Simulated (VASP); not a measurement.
# HgPd (P4/mmm) in VASP: single point with PBEsol

Aim: the single point of HgPd with PBEsol.

All numbers are computed with VASP 6.6.1; they aren't measurements. Logs are shortened: lines on timing, memory, paths and dates and some standing lists are left out, and cuts for length are marked.

### 1 The structure

Symmetry: P4/mmm, No. 123, tetragonal system. Conventional cell: a = 3.030 Å, b = 3.030 Å, c = 3.692 Å, α = 90.00°, β = 90.00°, γ = 90.00°. Around Hg (site symmetry 4/mmm) lie 8 Pd at 2.83 Å and 4 Hg at 3.03 Å. Around Pd (site symmetry 4/mmm) lie 8 Hg at 2.83 Å and 4 Pd at 3.03 Å.

### 2 Single point, PBEsol

The input, INCAR:

```
SYSTEM = HgPd
  PREC = Accurate
  ENCUT = 520
  EDIFF = 1E-6
  ISMEAR = 0
  SIGMA = 0.15
  LREAL = .FALSE.
  LASPH = .TRUE.
  NELM = 80
  ALGO = Fast
  ISIF = 2
  LWAVE = .FALSE.
  LCHARG = .FALSE.
  GGA = PS
  NBANDS = 18
```

The input, KPOINTS:

```
regular mesh
0
G
  16 16 14
  0 0 0
```

The input, POSCAR:

```
HgPd
1.0
    3.0299525574      0.0000000000      0.0000000000
    0.0000000000      3.0299525574      0.0000000000
    0.0000000000      0.0000000000      3.6920000000
Hg Pd
1 1
Direct
    0.0000000000      0.0000000000      0.0000000000
    0.5000000000      0.5000000000      0.5000000000
```

Potentials or basis: VASP PAW PBE potentials, release 64 (Hg, Pd).

Command:

```sh
$ cat potpaw_PBE.64/Hg/POTCAR potpaw_PBE.64/Pd/POTCAR > POTCAR
$ mpirun -np 1 vasp_std > vasp.out
```

OUTCAR:

```text
SYSTEM = HgPd
   PREC = Accurate
   ENCUT = 520
   EDIFF = 1E-6
   ISMEAR = 0
   LREAL = .FALSE.
   LASPH = .TRUE.
   NELM = 80
   ISIF = 2
   GGA = PS

 ion  position               nearest neighbor table
   1  0.000  0.000  0.000-   2 2.83   2 2.83   2 2.83   2 2.83   2 2.83   2 2.83   2 2.83   2 2.83

   2  0.500  0.500  0.500-   1 2.83   1 2.83   1 2.83   1 2.83   1 2.83   1 2.83   1 2.83   1 2.83

  LATTYP: Found a simple tetragonal cell.
 ALAT       =     3.0299525574
 C/A-ratio  =     1.2185009270

  Lattice vectors:

 A1 = (   3.0299525574,   0.0000000000,   0.0000000000)
 A2 = (   0.0000000000,   3.0299525574,   0.0000000000)
 A3 = (   0.0000000000,   0.0000000000,   3.6920000000)

Analysis of symmetry for initial positions (statically):
=====================================================================
 Subroutine PRICEL returns:
 Original cell was already a primitive cell.

 Routine SETGRP: Setting up the symmetry group for a
 simple tetragonal supercell.

 Subroutine GETGRP returns: Found 16 space group operations
 (whereof 16 operations were pure point group operations)
 out of a pool of 16 trial point group operations.

The static configuration has the point symmetry D_4h.

Analysis of symmetry for dynamics (positions and initial velocities):
=====================================================================
 Subroutine PRICEL returns:
 Original cell was already a primitive cell.

 Routine SETGRP: Setting up the symmetry group for a
 simple tetragonal supercell.

 Subroutine GETGRP returns: Found 16 space group operations
 (whereof 16 operations were pure point group operations)
 out of a pool of 16 trial point group operations.

The dynamic configuration has the point symmetry D_4h.

 Subroutine INISYM returns: Found 16 space group operations
 (whereof 16 operations are pure point group operations),
 and found     1 'primitive' translations

----------------------------------------------------------------------------------------

                                     Primitive cell

  volume of cell :      33.8948

  direct lattice vectors                    reciprocal lattice vectors
     3.029952557  0.000000000  0.000000000     0.330038171  0.000000000  0.000000000
     0.000000000  3.029952557  0.000000000     0.000000000  0.330038171  0.000000000
     0.000000000  0.000000000  3.692000000     0.000000000  0.000000000  0.270855905

  length of vectors
     3.029952557  3.029952557  3.692000000     0.330038171  0.330038171  0.270855905

  position of ions in fractional coordinates (direct lattice)
[... 76 lines left out ...]
   LASPH  =      T    aspherical Exc in radial PAW
   ENCUT  =  520.0 eV  38.22 Ry    6.18 a.u.   5.63  5.63  6.86*2*pi/ulx,y,z
   NELM   =     80;   NELMIN=  2; NELMDL= -5     # of ELM steps
   EDIFF  = 0.1E-05   stopping-criterion for ELM
   LREAL  =      F    real-space projection
   EDIFFG = 0.1E-04   stopping-criterion for IOM
   NSW    =      0    number of steps for IOM
   IBRION =     -1    ionic relax: 0-MD 1-quasi-New 2-CG
   NFREE  =      0    steps in history (QN), initial steepest desc. (CG)
   ISIF   =      2    stress and relaxation
   ISYM   =      2    0-nonsym 1-usesym 2-fastsym
   POTIM  = 0.5000    time-step for ionic-motion
   TEBEG  =    0.0;   TEEND  =   0.0 temperature during run
   PSTRESS=    0.0 pullay stress
   NELECT =      22.0000    total number of electrons
   NUPDOWN=      -1.0000    fix difference up-down
   EMIN   =  10.00;   EMAX   =-10.00  energy-range for DOS
   EFERMI =   0.00;   METHOD = LEGACY
   ISMEAR =     0;   SIGMA  =   0.15  broadening in eV -4-tet -1-fermi 0-gaus
   EFERMI_NEDOS =   21; number of points for ismear=-14 and -15
   IALGO  =     68    algorithm
   IMIX   =      4    mixing-type and parameters
     AMIX     =   0.40;   BMIX     =  1.00
     AMIX_MAG =   1.60;   BMIX_MAG =  1.00
  volume/ion in A,a.u.               =      16.95       114.37
  Fermi-wavevector in a.u.,A,eV,Ry     =   1.417440  2.678573 27.335947  2.009135
  Thomas-Fermi vector in A             =   2.538670
   LORBIT       =      0    0 simple, 1 ext, 2 COOP (PROOUT), +10 PAW based schemes
   GGA     = PS    functional components
   LHFCALC =     F    Hartree Fock is set to
   AEXX    =    0.0000 exact exchange contribution
   IVDW    =     0    specifies the selected vdW correction
   LEPSILON=     F    determine dielectric tensor
   LRPA    =     F    only Hartree local field effects (RPA)
 non-spin polarized calculation
 RMM-DIIS sequential band-by-band and
 Gauss-broadening in eV      SIGMA  =   0.15
  energy-cutoff  :      520.00
  volume of cell :       33.89
 maximum number of plane-waves:       928
 NGX is ok and might be reduce to    24
   NGX = 11   NGY = 11   NGZ = 13

 number of electron      21.9999999 magnetization

 Free energy of the ion-electron system (eV)
  ---------------------------------------------------
  ext. energy  EPLUGINS =         0.00000000
  ---------------------------------------------------
  free energy    TOTEN  =        -6.98536407 eV

  energy without entropy =       -6.97982879  energy(sigma->0) =       -6.98259643

 E-fermi :   6.8000     XC(G=0): -12.7327

 val. band max:        6.7958070544   @ k =   0.5000   0.4375   0.0000
 cond. band min:       6.8039967787   @ k =   0.5000   0.4375   0.0714
 fundamental gap:      0.0081897243
 Fermi energy:         6.7999940106

 k-point     1 :       0.0000    0.0000    0.0000
  band No.  band energies     occupation
      1      -3.0067      2.00000
      2      -1.7828      2.00000
      3      -1.4943      2.00000
      4      -0.1912      2.00000
      5      -0.1912      2.00000
      6       0.2983      2.00000
[... 481 lines left out ...]
      5      -0.1327      2.00000
      6       2.3152      2.00000
[... 10 lines left out ...]
     17      18.7287      0.00000
     18      19.7461      0.00000

 [... further k-points ...]
[... 5 lines left out ...]
  --------------------------------------------------------------------------------------
  -------------------------------------------------------------------------------------
  Total        0.1580026      0.1580026      0.3223208      0.0000000      0.0000000      0.0000000
  in kB        7.4686391      7.4686391     15.2358099      0.0000000      0.0000000      0.0000000
  external PRESSURE =      10.0576960 kB  Pullay stress =       0.0000000 kB

 VOLUME and BASIS-vectors are now :
 -----------------------------------------------------------------------------
  energy-cutoff  :      520.00
  volume of cell :       33.89
      direct lattice vectors                 reciprocal lattice vectors
     3.029952557  0.000000000  0.000000000     0.330038171  0.000000000  0.000000000
     0.000000000  3.029952557  0.000000000     0.000000000  0.330038171  0.000000000
     0.000000000  0.000000000  3.692000000     0.000000000  0.000000000  0.270855905

 POSITION                                       TOTAL-FORCE (eV/Angst)
 -----------------------------------------------------------------------------------
      0.00000      0.00000      0.00000         0.000000      0.000000      0.000000
      1.51498      1.51498      1.84600         0.000000      0.000000      0.000000
 -----------------------------------------------------------------------------------
    total drift:                                0.000000      0.000000     -0.000000

  FREE ENERGIE OF THE ION-ELECTRON SYSTEM (eV)
  ---------------------------------------------------
  free  energy   TOTEN  =        -6.9853640704 eV

  energy  without entropy=       -6.9798287898  energy(sigma->0) =       -6.98259643
```

Wall time 1.8 min (1 thread of Intel Xeon Platinum 8259CL at 2.50GHz (Skylake/Cascade Lake), shared host); peak memory 0.33 GiB.

Results:

```
Free energy            : -6.9854 eV
Pressure               : 1.0 GPa
Band gap on the k mesh : none (metal or under the smearing width)
```

Caveat: the PAW data sets were made with another functional, which shifts forces and pressure a little.
